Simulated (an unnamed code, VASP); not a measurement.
# Cross-check of Te (Tellurium) between VASP and the unnamed code, part 2 of 2

One calculation is typed for both programs; each brings its own data sets. How far apart do they land? The cell is taken from a series of runs on this material, whose earlier steps may have relaxed, scaled, displaced or heated it; both programs get it as it stands.

VASP 6.6.1 and the unnamed code.

So far: The starting structure; the unnamed code: zone-centre phonons, LDA.

## (3) VASP: zone-centre phonons, LDA

Level of this step: LDA; plane waves and PAW (Te) (VASP).

The same cell, functional (in two slightly different forms), mesh and smearing now go to VASP, with its own data sets.

Lines of VASP's logs that name or quote its potential files are left out.

File INCAR:

```
SYSTEM = Te
PREC = Accurate
ENCUT = 500
EDIFF = 1E-08
NELM = 120
ISMEAR = 1
SIGMA = 0.2
LREAL = .FALSE.
ALGO = Normal
GGA = PW92
NBANDS = 15
LORBIT = 11
LWAVE = .FALSE.
LCHARG = .FALSE.
ISIF = 2
IBRION = 8
LASPH = .TRUE.
GGA_COMPAT = .FALSE.
KPAR = 2
```

File POSCAR:

```
Te
1.0
    4.2777942144      0.0000000000      0.0000000000
   -2.1388971072      3.7046784618      0.0000000000
    0.0000000000      0.0000000000      5.9288017746
Te
3
Direct
    0.2861679452      0.0000000000      0.3333333333
    0.0000000000      0.2861679452      0.6666666667
    0.7138320548      0.7138320548      0.0000000000
```

File KPOINTS:

```
Automatic mesh
0
Gamma
12 12 8
0 0 0
```

Potentials, in the order of the species: Te (LDA family, release 64).

Command:

```bash
mpirun -np 2 vasp_std
```

Numbers of over 12 decimals in the logs are rounded to 6 here.

Output:

```text
[banner, memory and clock lines left out]
running    2 mpi-ranks, on    1 nodes
 distrk:  each k-point on    1 cores,    2 groups
 distr:  one band on    1 cores,    1 groups

 POSCAR found type information on POSCAR Te
 POSCAR found :  1 types and       3 ions
|                                                                             |
|               ----> ADVICE to this user running VASP <----                  |
|                                                                             |
|     You enforced a specific xc type in the INCAR file but a different       |
|     [... a line on the potential file left out ...]
|     I HOPE YOU KNOW WHAT YOU ARE DOING!                                     |
|                                                                             |

 LDA part: xc-table for (Slater(with rela. corr.)+PW92), standard interpolation
 POSCAR, INCAR and KPOINTS ok, starting setup
 FFT: planning ... GRIDC
 FFT: planning ... GRID_SOFT
 FFT: planning ... GRID
 WAVECAR not read
 entering main loop
       N       E                     dE             d eps       ncg     rms          rms(c)
DAV:   1     0.722535656840E+02    0.72254E+02   -0.64055E+03  3930   0.934E+02
DAV:   2    -0.653652514745E+01   -0.78790E+02   -0.75008E+02  5317   0.142E+02
DAV:   3    -0.113497019112E+02   -0.48132E+01   -0.47771E+01  4574   0.396E+01
DAV:   4    -0.114338763595E+02   -0.84174E-01   -0.84153E-01  5665   0.623E+00
DAV:   5    -0.114352878831E+02   -0.14115E-02   -0.14115E-02  5074   0.710E-01    0.135E+01
DAV:   6    -0.114108407424E+02    0.24447E-01   -0.12772E-02  4924   0.664E-01    0.842E+00
DAV:   7    -0.114015406000E+02    0.93001E-02   -0.26126E-02  4462   0.912E-01    0.261E-01
DAV:   8    -0.114010872875E+02    0.45331E-03   -0.42260E-03  4448   0.379E-01    0.131E-01
DAV:   9    -0.114010983177E+02   -0.11030E-04   -0.12194E-04  5485   0.764E-02    0.794E-02
DAV:  10    -0.114010951478E+02    0.31699E-05   -0.98993E-06  5035   0.195E-02    0.870E-03
DAV:  11    -0.114010943680E+02    0.77973E-06   -0.27843E-06  4924   0.988E-03    0.335E-03
DAV:  12    -0.114010943734E+02   -0.53673E-08   -0.31639E-07  5148   0.337E-03    0.165E-03
DAV:  13    -0.114010943796E+02   -0.62312E-08   -0.29339E-08  4897   0.102E-03
   1 F= -.11401094E+02 E0= -.11402186E+02  d E =0.327554E-02
 Linear response reoptimize wavefunctions to high precision
DAV:   1    -0.114010943782E+02    0.13822E-08   -0.49021E-09  4889   0.436E-04
DAV:   2    -0.114010943782E+02    0.13074E-10   -0.27979E-10  2847   0.115E-04
 Linear response DOF=           3
 Linear response progress:
  Degree of freedom:   1/  3
       N       E                     dE             d eps       ncg     rms          rms(c)
RMM:   1    -0.470356353352E-01   -0.47036E-01    0.34467E-02 21924   0.106E+00
RMM:   2    -0.454888703034E-01    0.15468E-02   -0.24138E-03 15020   0.283E-01    0.986E-02
RMM:   3    -0.454245903684E-01    0.64280E-04   -0.88393E-05 15899   0.595E-02    0.680E-02
RMM:   4    -0.453640730634E-01    0.60517E-04   -0.20797E-05 16246   0.233E-02    0.140E-02
RMM:   5    -0.453659297374E-01   -0.18567E-05   -0.67567E-07 16409   0.528E-03    0.602E-03
RMM:   6    -0.453716959107E-01   -0.57662E-05   -0.24712E-07 16191   0.237E-03    0.122E-03
RMM:   7    -0.453712392965E-01    0.45661E-06    0.71954E-08 16655   0.623E-04    0.418E-04
RMM:   8    -0.453704840596E-01    0.75524E-06    0.69681E-08 16318   0.213E-04    0.136E-04
RMM:   9    -0.453705268025E-01   -0.42743E-07   -0.15734E-07 17113   0.576E-05    0.663E-05
RMM:  10    -0.453705462982E-01   -0.19496E-07   -0.23241E-08 17070   0.232E-05    0.228E-05
RMM:  11    -0.453705299061E-01    0.16392E-07    0.13572E-09 17130   0.143E-05    0.979E-06
RMM:  12    -0.453705353621E-01   -0.54560E-08   -0.12503E-08 15759   0.930E-06    0.251E-06
 first order change of Fermi-energy   0.44117E+00
 force on displaced ion       1 direction 1 :  -2.635   0.000   0.000
 Linear response progress:
  Degree of freedom:   2/  3
       N       E                     dE             d eps       ncg     rms          rms(c)
RMM:   1    -0.482097045549E-01   -0.48210E-01    0.28138E-02 40151   0.106E+00
RMM:   2    -0.467067704585E-01    0.15029E-02   -0.24578E-03 27348   0.280E-01    0.759E-02
RMM:   3    -0.465782614239E-01    0.12851E-03   -0.10649E-04 28764   0.622E-02    0.505E-02
RMM:   4    -0.464946673046E-01    0.83594E-04   -0.31875E-05 29220   0.272E-02    0.144E-02
RMM:   5    -0.464960674327E-01   -0.14001E-05   -0.11145E-06 29684   0.648E-03    0.757E-03
RMM:   6    -0.465036064165E-01   -0.75390E-05   -0.39958E-07 29479   0.218E-03    0.102E-03
RMM:   7    -0.465034850954E-01    0.12132E-06    0.79503E-08 30444   0.492E-04    0.533E-04
RMM:   8    -0.465029993399E-01    0.48576E-06    0.85624E-08 30356   0.190E-04    0.127E-04
RMM:   9    -0.465030557341E-01   -0.56394E-07   -0.13188E-07 31069   0.488E-05    0.192E-05
RMM:  10    -0.465030537948E-01    0.19393E-08   -0.24898E-08 30941   0.227E-05    0.125E-05
 first order change of Fermi-energy   0.58261E-04
 force on displaced ion       1 direction 2 :  -0.000  -2.384  -0.394
 Linear response progress:
  Degree of freedom:   3/  3
       N       E                     dE             d eps       ncg     rms          rms(c)
RMM:   1    -0.590379722560E-01   -0.59038E-01    0.42852E-02 42319   0.109E+00
RMM:   2    -0.560730975797E-01    0.29649E-02   -0.30885E-03 27499   0.308E-01    0.255E-01
RMM:   3    -0.558005946600E-01    0.27250E-03   -0.53683E-04 28654   0.977E-02    0.173E-01
RMM:   4    -0.557578596533E-01    0.42735E-04   -0.18871E-05 29034   0.255E-02    0.860E-02
RMM:   5    -0.557459926934E-01    0.11867E-04   -0.62117E-06 29752   0.136E-02    0.397E-03
RMM:   6    -0.557489341479E-01   -0.29415E-05   -0.26033E-07 29787   0.309E-03    0.258E-03
RMM:   7    -0.557512137128E-01   -0.22796E-05   -0.15178E-07 30110   0.112E-03    0.493E-04
RMM:   8    -0.557510641841E-01    0.14953E-06    0.82441E-08 30558   0.312E-04    0.227E-04
RMM:   9    -0.557511730507E-01   -0.10887E-06   -0.11837E-07 30820   0.924E-05    0.506E-05
RMM:  10    -0.557512523255E-01   -0.79275E-07   -0.10295E-07 31034   0.336E-05    0.114E-05
RMM:  11    -0.557512647912E-01   -0.12466E-07   -0.11043E-08 31499   0.145E-05    0.223E-06
RMM:  12    -0.557512613787E-01    0.34125E-08   -0.12156E-08 30217   0.935E-06    0.704E-07
 first order change of Fermi-energy   0.34080E-04
 force on displaced ion       1 direction 3 :  -0.002  -0.397  -4.977
 Linear response finished
```

Parts of OUTCAR (step 3):

```text
ion  position               nearest neighbor table
   1  0.286  0.000  0.333-   3 2.90   2 2.90   3 3.32   3 3.32   2 3.32   2 3.32
   2  0.000  0.286  0.667-   3 2.90   1 2.90   3 3.32   3 3.32   1 3.32   1 3.32
   3  0.714  0.714  0.000-   2 2.90   1 2.90   1 3.32   2 3.32   2 3.32   1 3.32

  LATTYP: Found a hexagonal cell.
 ALAT       =     4.2777942144
 C/A-ratio  =     1.3859483363

 Subroutine GETGRP returns: Found  6 space group operations
 (whereof  2 operations were pure point group operations)

The static configuration has the point symmetry C_2 .
 The point group associated with its full space group is D_3 .

 Found    131 irreducible k-points:

   k-points           NKPTS =    131   k-points in BZ     NKDIM =    131   number of bands    NBANDS=     15

   dimension x,y,z NGX =    32 NGY =   32 NGZ =   48
   dimension x,y,z NGXF=    64 NGYF=   64 NGZF=   96

   ENCUT  =  500.0 eV  36.75 Ry    6.06 a.u.   7.80  7.80 10.81*2*pi/ulx,y,z

   NELECT =      18.0000    total number of electrons

 k-points in reciprocal lattice and weights: Automatic mesh
   0.00000000  0.00000000  0.00000000       0.001
   0.08333333  0.00000000  0.00000000       0.005
   0.16666667  0.00000000  0.00000000       0.005
   0.25000000  0.00000000  0.00000000       0.005
   0.33333333  0.00000000  0.00000000       0.005
   0.41666667  0.00000000  0.00000000       0.005
   0.50000000  0.00000000  0.00000000       0.003
   0.08333333  0.08333333  0.00000000       0.005
   0.16666667  0.08333333  0.00000000       0.010
[...]
0.33333333  0.25000000  0.50000000       0.010
   0.33333333  0.33333333  0.50000000       0.002

 average (electrostatic) potential at core
       1 -88.9516       2 -88.9516       3 -88.9516

  Total        0.0428550      0.0428550      0.0764518     -0.0000000      0.0000000      0.0000000
  in kB        0.7307604      0.7307604      1.3036501     -0.0000000      0.0000000      0.0000000
  external PRESSURE =       0.9217236 kB  Pullay stress =       0.0000000 kB

  energy-cutoff  :      500.00
  volume of cell :       93.96
      direct lattice vectors                 reciprocal lattice vectors
     4.277794214  0.000000000  0.000000000     0.233765336  0.134964479  0.000000000
    -2.138897107  3.704678462  0.000000000     0.000000000  0.269928959  0.000000000
     0.000000000  0.000000000  5.928801775     0.000000000  0.000000000  0.168668145

 POSITION                                       TOTAL-FORCE (eV/Angst)
 -----------------------------------------------------------------------------------
      1.22417      0.00000      1.97627         0.022144     -0.000000     -0.000000
     -0.61208      1.06016      3.95253        -0.011072      0.019177     -0.000000
      1.52681      2.64452      0.00000        -0.011072     -0.019177      0.000000
 -----------------------------------------------------------------------------------
    total drift:                               -0.000000     -0.000000      0.000000

 Eigenvectors and eigenvalues of the dynamical matrix
 ----------------------------------------------------

   1 f  =    3.822690 THz    24.018667 2PiTHz  127.511198 cm-1    15.809367 meV
             X         Y         Z           dx          dy          dz
      1.224168  0.000000  1.976267    -0.098269   -0.050046   -0.363675
     -0.612084  1.060160  3.952535     0.005807    0.110128   -0.436678
      1.526813  2.644518  0.000000     0.092483   -0.060092    0.800353

   2 f  =    3.822690 THz    24.018667 2PiTHz  127.511198 cm-1    15.809367 meV
             X         Y         Z           dx          dy          dz
      1.224168  0.000000  1.976267     0.050039   -0.098283   -0.714201
     -0.612084  1.060160  3.952535    -0.110134    0.005793    0.672052
      1.526813  2.644518  0.000000     0.060085    0.092470    0.042149

   3 f  =    2.963849 THz    18.622414 2PiTHz   98.863368 cm-1    12.257490 meV
             X         Y         Z           dx          dy          dz
      1.224168  0.000000  1.976267     0.577350    0.000000   -0.000000
     -0.612084  1.060160  3.952535    -0.288675    0.500000   -0.000000
      1.526813  2.644518  0.000000    -0.288675   -0.500000    0.000000

   4 f  =    2.709740 THz    17.025795 2PiTHz   90.387180 cm-1    11.206577 meV
             X         Y         Z           dx          dy          dz
      1.224168  0.000000  1.976267    -0.000000    0.577350   -0.000084
     -0.612084  1.060160  3.952535    -0.500000   -0.288675   -0.000084
      1.526813  2.644518  0.000000     0.500000   -0.288675   -0.000084

   5 f  =    2.458486 THz    15.447123 2PiTHz   82.006267 cm-1    10.167477 meV
             X         Y         Z           dx          dy          dz
      1.224168  0.000000  1.976267     0.464487   -0.324758    0.089394
     -0.612084  1.060160  3.952535    -0.513407   -0.239696   -0.155378
      1.526813  2.644518  0.000000     0.049206    0.564654    0.065984

   6 f  =    2.458486 THz    15.447123 2PiTHz   82.006267 cm-1    10.167477 meV
             X         Y         Z           dx          dy          dz
      1.224168  0.000000  1.976267    -0.324891   -0.464297    0.127803
     -0.612084  1.060160  3.952535    -0.239829    0.513597    0.013516
      1.526813  2.644518  0.000000     0.564521   -0.049015   -0.141319

   7 f/i=    0.000395 THz     0.002482 2PiTHz    0.013178 cm-1     0.001634 meV
             X         Y         Z           dx          dy          dz
      1.224168  0.000000  1.976267    -0.000000    0.000084    0.577350
     -0.612084  1.060160  3.952535    -0.000073   -0.000042    0.577350
      1.526813  2.644518  0.000000     0.000073   -0.000042    0.577350

   8 f/i=    0.000497 THz     0.003121 2PiTHz    0.016571 cm-1     0.002055 meV
             X         Y         Z           dx          dy          dz
      1.224168  0.000000  1.976267     0.490951   -0.303715    0.000022
     -0.612084  1.060160  3.952535     0.491043   -0.303544    0.000020
      1.526813  2.644518  0.000000     0.491145   -0.303709   -0.000042

   9 f/i=    0.000497 THz     0.003121 2PiTHz    0.016571 cm-1     0.002055 meV
             X         Y         Z           dx          dy          dz
      1.224168  0.000000  1.976267    -0.303597   -0.491142    0.000036
     -0.612084  1.060160  3.952535    -0.303768   -0.491050   -0.000037
      1.526813  2.644518  0.000000    -0.303603   -0.490947    0.000001

 ELASTIC MODULI CONTR FROM IONIC RELAXATION (kBar)
 Direction    XX          YY          ZZ          XY          YZ          ZX
 --------------------------------------------------------------------------------
 XX        -192.3306    -61.0577   -157.8653     -0.0000   -100.7720     -0.0000
 YY         -61.0577   -192.3306   -157.8653      0.0000    100.7720      0.0000
 ZZ        -157.8653   -157.8653   -196.7057      0.0000     -0.0000      0.0000
 XY          -0.0000      0.0000      0.0000    -65.8924     -0.0000    -98.7703
 YZ        -100.7720    100.7720     -0.0000     -0.0000   -167.7583     -0.0000
 ZX           0.0000      0.0000      0.0000    -98.7703     -0.0000   -161.8381
 --------------------------------------------------------------------------------
```

Energies printed during the response cycles are not total energies of the cell.

## (4) Comparison

Known differences besides the potentials themselves: the data sets hold 48 valence electrons in the unnamed code (on its PAW soft_1 files) and 18 in VASP; the cutoff is 420 eV in the unnamed code and 500 eV in VASP; VASP's log shows a relativistic correction to its local exchange, the unnamed code's none. Total energies have different zeros and are not compared.

Both answers:

| quantity | unnamed code | VASP | difference |
| --- | --- | --- | --- |
| optical mode 1 to 2 (cm⁻¹) | 81.5 | 82.0 | -0.64 % |
| optical mode 3 (cm⁻¹) | 89.8 | 90.4 | -0.69 % |
| optical mode 4 (cm⁻¹) | 96.9 | 98.9 | -1.99 % |
| optical mode 5 to 6 (cm⁻¹) | 126.8 | 127.5 | -0.59 % |

Modes are paired by rising frequency, not by their patterns, so a pair may set unlike modes beside each other; they are those without the splitting of longitudinal modes.

## (5) Summary of results

| Item | Value |
| --- | --- |
| r.m.s. difference of the optical zone-centre modes, each program's sorted by frequency (zone-centre phonons, LDA) | 0.99 cm⁻¹ |
| difference in optical mode 4 (zone-centre phonons, LDA) | -2.0 % |

In words: The r.m.s. difference of the optical zone-centre modes, each program's sorted by frequency is 0.99 cm⁻¹ (zone-centre phonons, LDA). The data sets hold unlike numbers of valence electrons (48 in the unnamed code and 18 in VASP), so part of the differences may come from the potentials. Among the rows given in per cent, the largest difference of the zone-centre phonons, LDA pair is in optical mode 4, -2.0 %. How closely two codes agree says nothing of how well the functional describes the real material.

[Lines on the potential files, build, host, timing and source positions are cut from VASP's logs without a mark.]

[Logs are printed without paths, hosts, clocks, repeated set-up lines and the standing remarks that a program may print on its own settings, such as how far it seeks lower states.]

[Hosts, paths, dates, database ids (printed as entryN), source tags and the programs' standing remarks are cut or masked in the printed files.]

[VASP runs that did not converge can be left out without a line of their own.]
